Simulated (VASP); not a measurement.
# MnB (Pnma) in VASP: single point with PBEsol

Aim: the single point of MnB with PBEsol.

All numbers are computed with VASP 6.6.1; they aren't measurements. Logs are shortened: lines on timing, memory, paths and dates and some standing lists are left out, and cuts for length are marked.

**1. The cell of the first run**

Symmetry: Pnma, No. 62, orthorhombic system. Conventional cell: a = 5.563 Å, b = 2.977 Å, c = 4.147 Å, α = 90.00°, β = 90.00°, γ = 90.00°. Mn (site symmetry m) has 7 B at 2.19 to 2.25 Å and 10 Mn at 2.66 to 2.98 Å within 3.0 Å. B (site symmetry m) has 2 B at 1.80 Å and 7 Mn at 2.19 to 2.25 Å within 2.4 Å.

**2. Single point, PBEsol, collinear spin, antiferromagnetic start**

File INCAR:

```
  ALGO = Normal
  EDIFF = 1E-7
  ENCUT = 520
  GGA = PS
  ISIF = 2
  ISMEAR = -1
  ISPIN = 2
  KPAR = 4
  LASPH = True
  LCHARG = False
  LMAXMIX = 4
  LORBIT = 11
  LREAL = False
  LWAVE = False
  MAGMOM = 3.5 -3.5 3.5 -3.5 0 0 0 0
  NBANDS = 46
  NELM = 150
  PREC = Accurate
  SIGMA = 0.05
```

File KPOINTS:

```
k-points
0
Gamma
  6 12 8
```

File POSCAR:

```
MnB
1.0
    5.5631820000      0.0000000000      0.0000000000
    0.0000000000      2.9768500000      0.0000000000
    0.0000000000      0.0000000000      4.1472430000
Mn B
4 4
Direct
    0.1758800000      0.2500000000      0.1208300000
    0.3241200000      0.7500000000      0.6208300000
    0.6758800000      0.2500000000      0.3791700000
    0.8241200000      0.7500000000      0.8791700000
    0.0341000000      0.2500000000      0.6128000000
    0.4659000000      0.7500000000      0.1128000000
    0.5341000000      0.2500000000      0.8872000000
    0.9659000000      0.7500000000      0.3872000000
```

Potentials or basis: VASP PAW PBE potentials, release 64 (Mn_pv, B).

Command:

```sh
cat potpaw_PBE.64/Mn_pv/POTCAR potpaw_PBE.64/B/POTCAR > POTCAR
mpirun -np 4 vasp_std > vasp.out
```

OUTCAR:

```text
EDIFF = 1E-7
   ENCUT = 520
   GGA = PS
   ISIF = 2
   ISMEAR = -1
   ISPIN = 2
   LASPH = True
   LORBIT = 11
   LREAL = False
   NELM = 150
   PREC = Accurate

 ion  position               nearest neighbor table
   1  0.176  0.250  0.121-   5 2.19   8 2.19   8 2.19   6 2.20   6 2.20   7 2.22   5 2.25   4 2.66
                             4 2.66   2 2.68   2 2.68   2 2.68   2 2.68   3 2.98   3 2.98
   2  0.324  0.750  0.621-   6 2.19   7 2.19   7 2.19   5 2.20   5 2.20   8 2.22   6 2.25   3 2.66
                             3 2.66   1 2.68   1 2.68   1 2.68   1 2.68   4 2.98   4 2.98
   3  0.676  0.250  0.379-   7 2.19   6 2.19   6 2.19   8 2.20   8 2.20   5 2.22   7 2.25   2 2.66
                             2 2.66   4 2.68   4 2.68   4 2.68   4 2.68   1 2.98   1 2.98
   4  0.824  0.750  0.879-   8 2.19   5 2.19   5 2.19   7 2.20   7 2.20   6 2.22   8 2.25   1 2.66
                             1 2.66   3 2.68   3 2.68   3 2.68   3 2.68   2 2.98   2 2.98
   5  0.034  0.250  0.613-   8 1.80   8 1.80   1 2.19   4 2.19   4 2.19   2 2.20   2 2.20   3 2.22
                             1 2.25
   6  0.466  0.750  0.113-   7 1.80   7 1.80   2 2.19   3 2.19   3 2.19   1 2.20   1 2.20   4 2.22
                             2 2.25
   7  0.534  0.250  0.887-   6 1.80   6 1.80   3 2.19   2 2.19   2 2.19   4 2.20   4 2.20   1 2.22
                             3 2.25
   8  0.966  0.750  0.387-   5 1.80   5 1.80   4 2.19   1 2.19   1 2.19   3 2.20   3 2.20   2 2.22
                             4 2.25

  LATTYP: Found a simple orthorhombic cell.
 ALAT       =     2.9768500000
 B/A-ratio  =     1.3931649227
 C/A-ratio  =     1.8688150226

  Lattice vectors:

 A1 = (   0.0000000000,   2.9768500000,   0.0000000000)
 A2 = (   0.0000000000,   0.0000000000,   4.1472430000)
 A3 = (   5.5631820000,   0.0000000000,   0.0000000000)

Analysis of symmetry for initial positions (statically):
=====================================================================
 Subroutine PRICEL returns:
 Original cell was already a primitive cell.

 Routine SETGRP: Setting up the symmetry group for a
 simple orthorhombic supercell.

 Subroutine GETGRP returns: Found  8 space group operations
 (whereof  2 operations were pure point group operations)
 out of a pool of  8 trial point group operations.

The static configuration has the point symmetry S_2 .
 The point group associated with its full space group is D_2h.

Analysis of symmetry for dynamics (positions and initial velocities):
=====================================================================
 Subroutine PRICEL returns:
 Original cell was already a primitive cell.

 Routine SETGRP: Setting up the symmetry group for a
 simple orthorhombic supercell.

 Subroutine GETGRP returns: Found  8 space group operations
 (whereof  2 operations were pure point group operations)
 out of a pool of  8 trial point group operations.

The dynamic configuration has the point symmetry S_2 .
 The point group associated with its full space group is D_2h.

Analysis of structural, dynamic, and magnetic symmetry:
=====================================================================
 Subroutine PRICEL returns:
 Original cell was already a primitive cell.

 Routine SETGRP: Setting up the symmetry group for a
 simple orthorhombic supercell.

 Subroutine GETGRP returns: Found  8 space group operations
 (whereof  2 operations were pure point group operations)
 out of a pool of  8 trial point group operations.

The overall configuration has the point symmetry S_2 .
 The point group associated with its full space group is D_2h.

 Subroutine INISYM returns: Found  8 space group operations
 (whereof  2 operations are pure point group operations),
 and found     1 'primitive' translations

----------------------------------------------------------------------------------------

                                     Primitive cell

  volume of cell :      68.6815

  direct lattice vectors                    reciprocal lattice vectors
     5.563182000  0.000000000  0.000000000     0.179753242  0.000000000  0.000000000
     0.000000000  2.976850000  0.000000000     0.000000000  0.335925559  0.000000000
     0.000000000  0.000000000  4.147243000     0.000000000  0.000000000  0.241124043

  length of vectors
     5.563182000  2.976850000  4.147243000     0.179753242  0.335925559  0.241124043

  position of ions in fractional coordinates (direct lattice)
     0.175880000  0.250000000  0.120830000
     0.324120000  0.750000000  0.620830000
[... 82 lines left out ...]
   ICHARG =      2    charge: 1-file 2-atom 10-const
   ISPIN  =      2    spin polarized calculation?
   LNONCOLLINEAR =      F non collinear calculations
   LSORBIT =      F    spin-orbit coupling
   LASPH  =      T    aspherical Exc in radial PAW
   ENCUT  =  520.0 eV  38.22 Ry    6.18 a.u.  10.34  5.53  7.71*2*pi/ulx,y,z
   NELM   =    150;   NELMIN=  2; NELMDL= -5     # of ELM steps
   EDIFF  = 0.1E-06   stopping-criterion for ELM
   LREAL  =      F    real-space projection
   EDIFFG = 0.1E-05   stopping-criterion for IOM
   NSW    =      0    number of steps for IOM
   IBRION =     -1    ionic relax: 0-MD 1-quasi-New 2-CG
   NFREE  =      0    steps in history (QN), initial steepest desc. (CG)
   ISIF   =      2    stress and relaxation
   ISYM   =      2    0-nonsym 1-usesym 2-fastsym
   POTIM  = 0.5000    time-step for ionic-motion
   TEBEG  =    0.0;   TEEND  =   0.0 temperature during run
   PSTRESS=    0.0 pullay stress
   NELECT =      64.0000    total number of electrons
   NUPDOWN=      -1.0000    fix difference up-down
   EMIN   =  10.00;   EMAX   =-10.00  energy-range for DOS
   EFERMI =   0.00;   METHOD = LEGACY
   ISMEAR =    -1;   SIGMA  =   0.05  broadening in eV -4-tet -1-fermi 0-gaus
   EFERMI_NEDOS =   21; number of points for ismear=-14 and -15
   IALGO  =     38    algorithm
   IMIX   =      4    mixing-type and parameters
     AMIX     =   0.40;   BMIX     =  1.00
     AMIX_MAG =   1.60;   BMIX_MAG =  1.00
  volume/ion in A,a.u.               =       8.59        57.94
  Fermi-wavevector in a.u.,A,eV,Ry     =   1.599024  3.021717 34.788424  2.556877
  Thomas-Fermi vector in A             =   2.696382
   LORBIT       =     11    0 simple, 1 ext, 2 COOP (PROOUT), +10 PAW based schemes
   GGA     = PS    functional components
   LHFCALC =     F    Hartree Fock is set to
   AEXX    =    0.0000 exact exchange contribution
   IVDW    =     0    specifies the selected vdW correction
   LEPSILON=     F    determine dielectric tensor
   LRPA    =     F    only Hartree local field effects (RPA)
 spin polarized calculation
  energy-cutoff  :      520.00
  volume of cell :       68.68
 maximum number of plane-waves:      1880
 NGX is ok and might be reduce to    42
   NGX = 21   NGY = 11   NGZ = 15

 number of electron      64.0000018 magnetization       0.0000000

 number of electron      64.0000018 magnetization      -0.0000000

 Free energy of the ion-electron system (eV)
  ---------------------------------------------------
  ext. energy  EPLUGINS =         0.00000000
  ---------------------------------------------------
  free energy    TOTEN  =       -70.41094372 eV

  energy without entropy =      -70.34784509  energy(sigma->0) =      -70.37939441

 E-fermi :   9.5121     XC(G=0): -13.5434

 val. band max:        9.5106239388   @ k =   0.3333   0.4167   0.2500
 cond. band min:       9.5170051861   @ k =   0.3333   0.1667   0.3750
 fundamental gap:      0.0063812473
 Fermi energy:         9.5120780974

 spin component 1

 k-point     1 :       0.0000    0.0000    0.0000
  band No.  band energies     occupation
      1     -39.2793      1.00000
      2     -39.2312      1.00000
      3     -39.2172      1.00000
      4     -39.2088      1.00000
      5     -39.1514      1.00000
      6     -39.1421      1.00000
[... 1117 lines left out ...]
     43      14.8225      0.00000
     44      14.8225      0.00000

 [... further k-points ...]

 spin component 2

 k-point     1 :       0.0000    0.0000    0.0000
  band No.  band energies     occupation
      1     -39.2793      1.00000
      2     -39.2312      1.00000
      3     -39.2172      1.00000
      4     -39.2088      1.00000
      5     -39.1514      1.00000
      6     -39.1421      1.00000
[... 1117 lines left out ...]
     43      14.8225      0.00000
     44      14.8225      0.00000

 [... further k-points ...]

 [bands above 44 left out]

------------------------ aborting loop because EDIFF is reached ----------------------------------------

  FORCE on cell =-STRESS in cart. coord.  units (eV):
  Direction    XX          YY          ZZ          XY          YZ          ZX
  --------------------------------------------------------------------------------------
  -------------------------------------------------------------------------------------
  Total       -7.4738641     -5.7455908     -8.4642938      0.0000000     -0.0000000      0.0000000
  in kB     -174.3476410   -134.0310974   -197.4520322      0.0000000     -0.0000000      0.0000000
  external PRESSURE =    -168.6102569 kB  Pullay stress =       0.0000000 kB

 VOLUME and BASIS-vectors are now :
 -----------------------------------------------------------------------------
  energy-cutoff  :      520.00
  volume of cell :       68.68
      direct lattice vectors                 reciprocal lattice vectors
     5.563182000  0.000000000  0.000000000     0.179753242  0.000000000  0.000000000
     0.000000000  2.976850000  0.000000000     0.000000000  0.335925559  0.000000000
     0.000000000  0.000000000  4.147243000     0.000000000  0.000000000  0.241124043

 POSITION                                       TOTAL-FORCE (eV/Angst)
 -----------------------------------------------------------------------------------
      0.97845      0.74421      0.50111         0.294823     -0.000000     -0.002196
      1.80314      2.23264      2.57473        -0.294823      0.000000     -0.002196
      3.76004      0.74421      1.57251         0.294823      0.000000      0.002196
      4.58473      2.23264      3.64613        -0.294823      0.000000      0.002196
      0.18970      0.74421      2.54143        -0.000403     -0.000000      0.045403
      2.59189      2.23264      0.46781         0.000403     -0.000000      0.045403
      2.97130      0.74421      3.67943        -0.000403      0.000000     -0.045403
      5.37348      2.23264      1.60581         0.000403      0.000000     -0.045403
 -----------------------------------------------------------------------------------
    total drift:                                0.000000     -0.000000      0.000000

  FREE ENERGIE OF THE ION-ELECTRON SYSTEM (eV)
  ---------------------------------------------------
  free  energy   TOTEN  =       -70.4109437212 eV

  energy  without entropy=      -70.3478450914  energy(sigma->0) =      -70.37939441

 total charge

# of ion       s       p       d       tot
------------------------------------------
    1        0.331   6.402   5.199  11.931
    2        0.331   6.402   5.199  11.931
    3        0.331   6.402   5.199  11.931
    4        0.331   6.402   5.199  11.931
    5        0.681   1.225   0.000   1.906
    6        0.681   1.225   0.000   1.906
    7        0.681   1.225   0.000   1.906
    8        0.681   1.225   0.000   1.906
--------------------------------------------------
tot          4.046  30.507  20.795  55.349

 magnetization (x)

# of ion       s       p       d       tot
------------------------------------------
    1        0.015   0.021   1.541   1.576
    2       -0.015  -0.021  -1.541  -1.576
    3        0.015   0.021   1.541   1.576
    4       -0.015  -0.021  -1.541  -1.576
    5        0.004   0.007   0.000   0.012
    6       -0.004  -0.007   0.000  -0.012
    7        0.004   0.007   0.000   0.012
    8       -0.004  -0.007   0.000  -0.012
--------------------------------------------------
tot          0.000   0.000   0.000   0.000
```

Run time: 3.6 min. Hardware: 4 MPI ranks of Intel Xeon Platinum 8259CL at 2.50GHz (Skylake/Cascade Lake), shared host; peak memory 0.64 GiB.

Results:

```
Free energy                                           : -70.4109 eV
Pressure                                              : -16.9 GPa
Largest force                                         : 0.295 eV/Å
Band gap on the k mesh                                : zero (filled and empty bands overlap)
Net moment                                            : 0.00 μB per cell
Site moments                                          : Mn +1.58, -1.58 (each value once); B +0.01, -0.01 (each value once) μB
Valence electrons inside the program's atomic spheres : Mn 11.93; B 1.91
```

Forces in eV/Å, atoms in the order of the input:
```
Mn   0.295  0.000 -0.002
Mn  -0.295  0.000 -0.002
Mn   0.295  0.000  0.002
Mn  -0.295  0.000  0.002
B    0.000  0.000  0.045
B    0.000  0.000  0.045
B    0.000  0.000 -0.045
B    0.000  0.000 -0.045
```

Caveat: the stress differs along the axes, from -20 to -13 GPa; the antiferromagnetic order is the one typed at the start, and another may lie lower; the PAW data sets were made with another functional, which shifts forces and pressure a little.
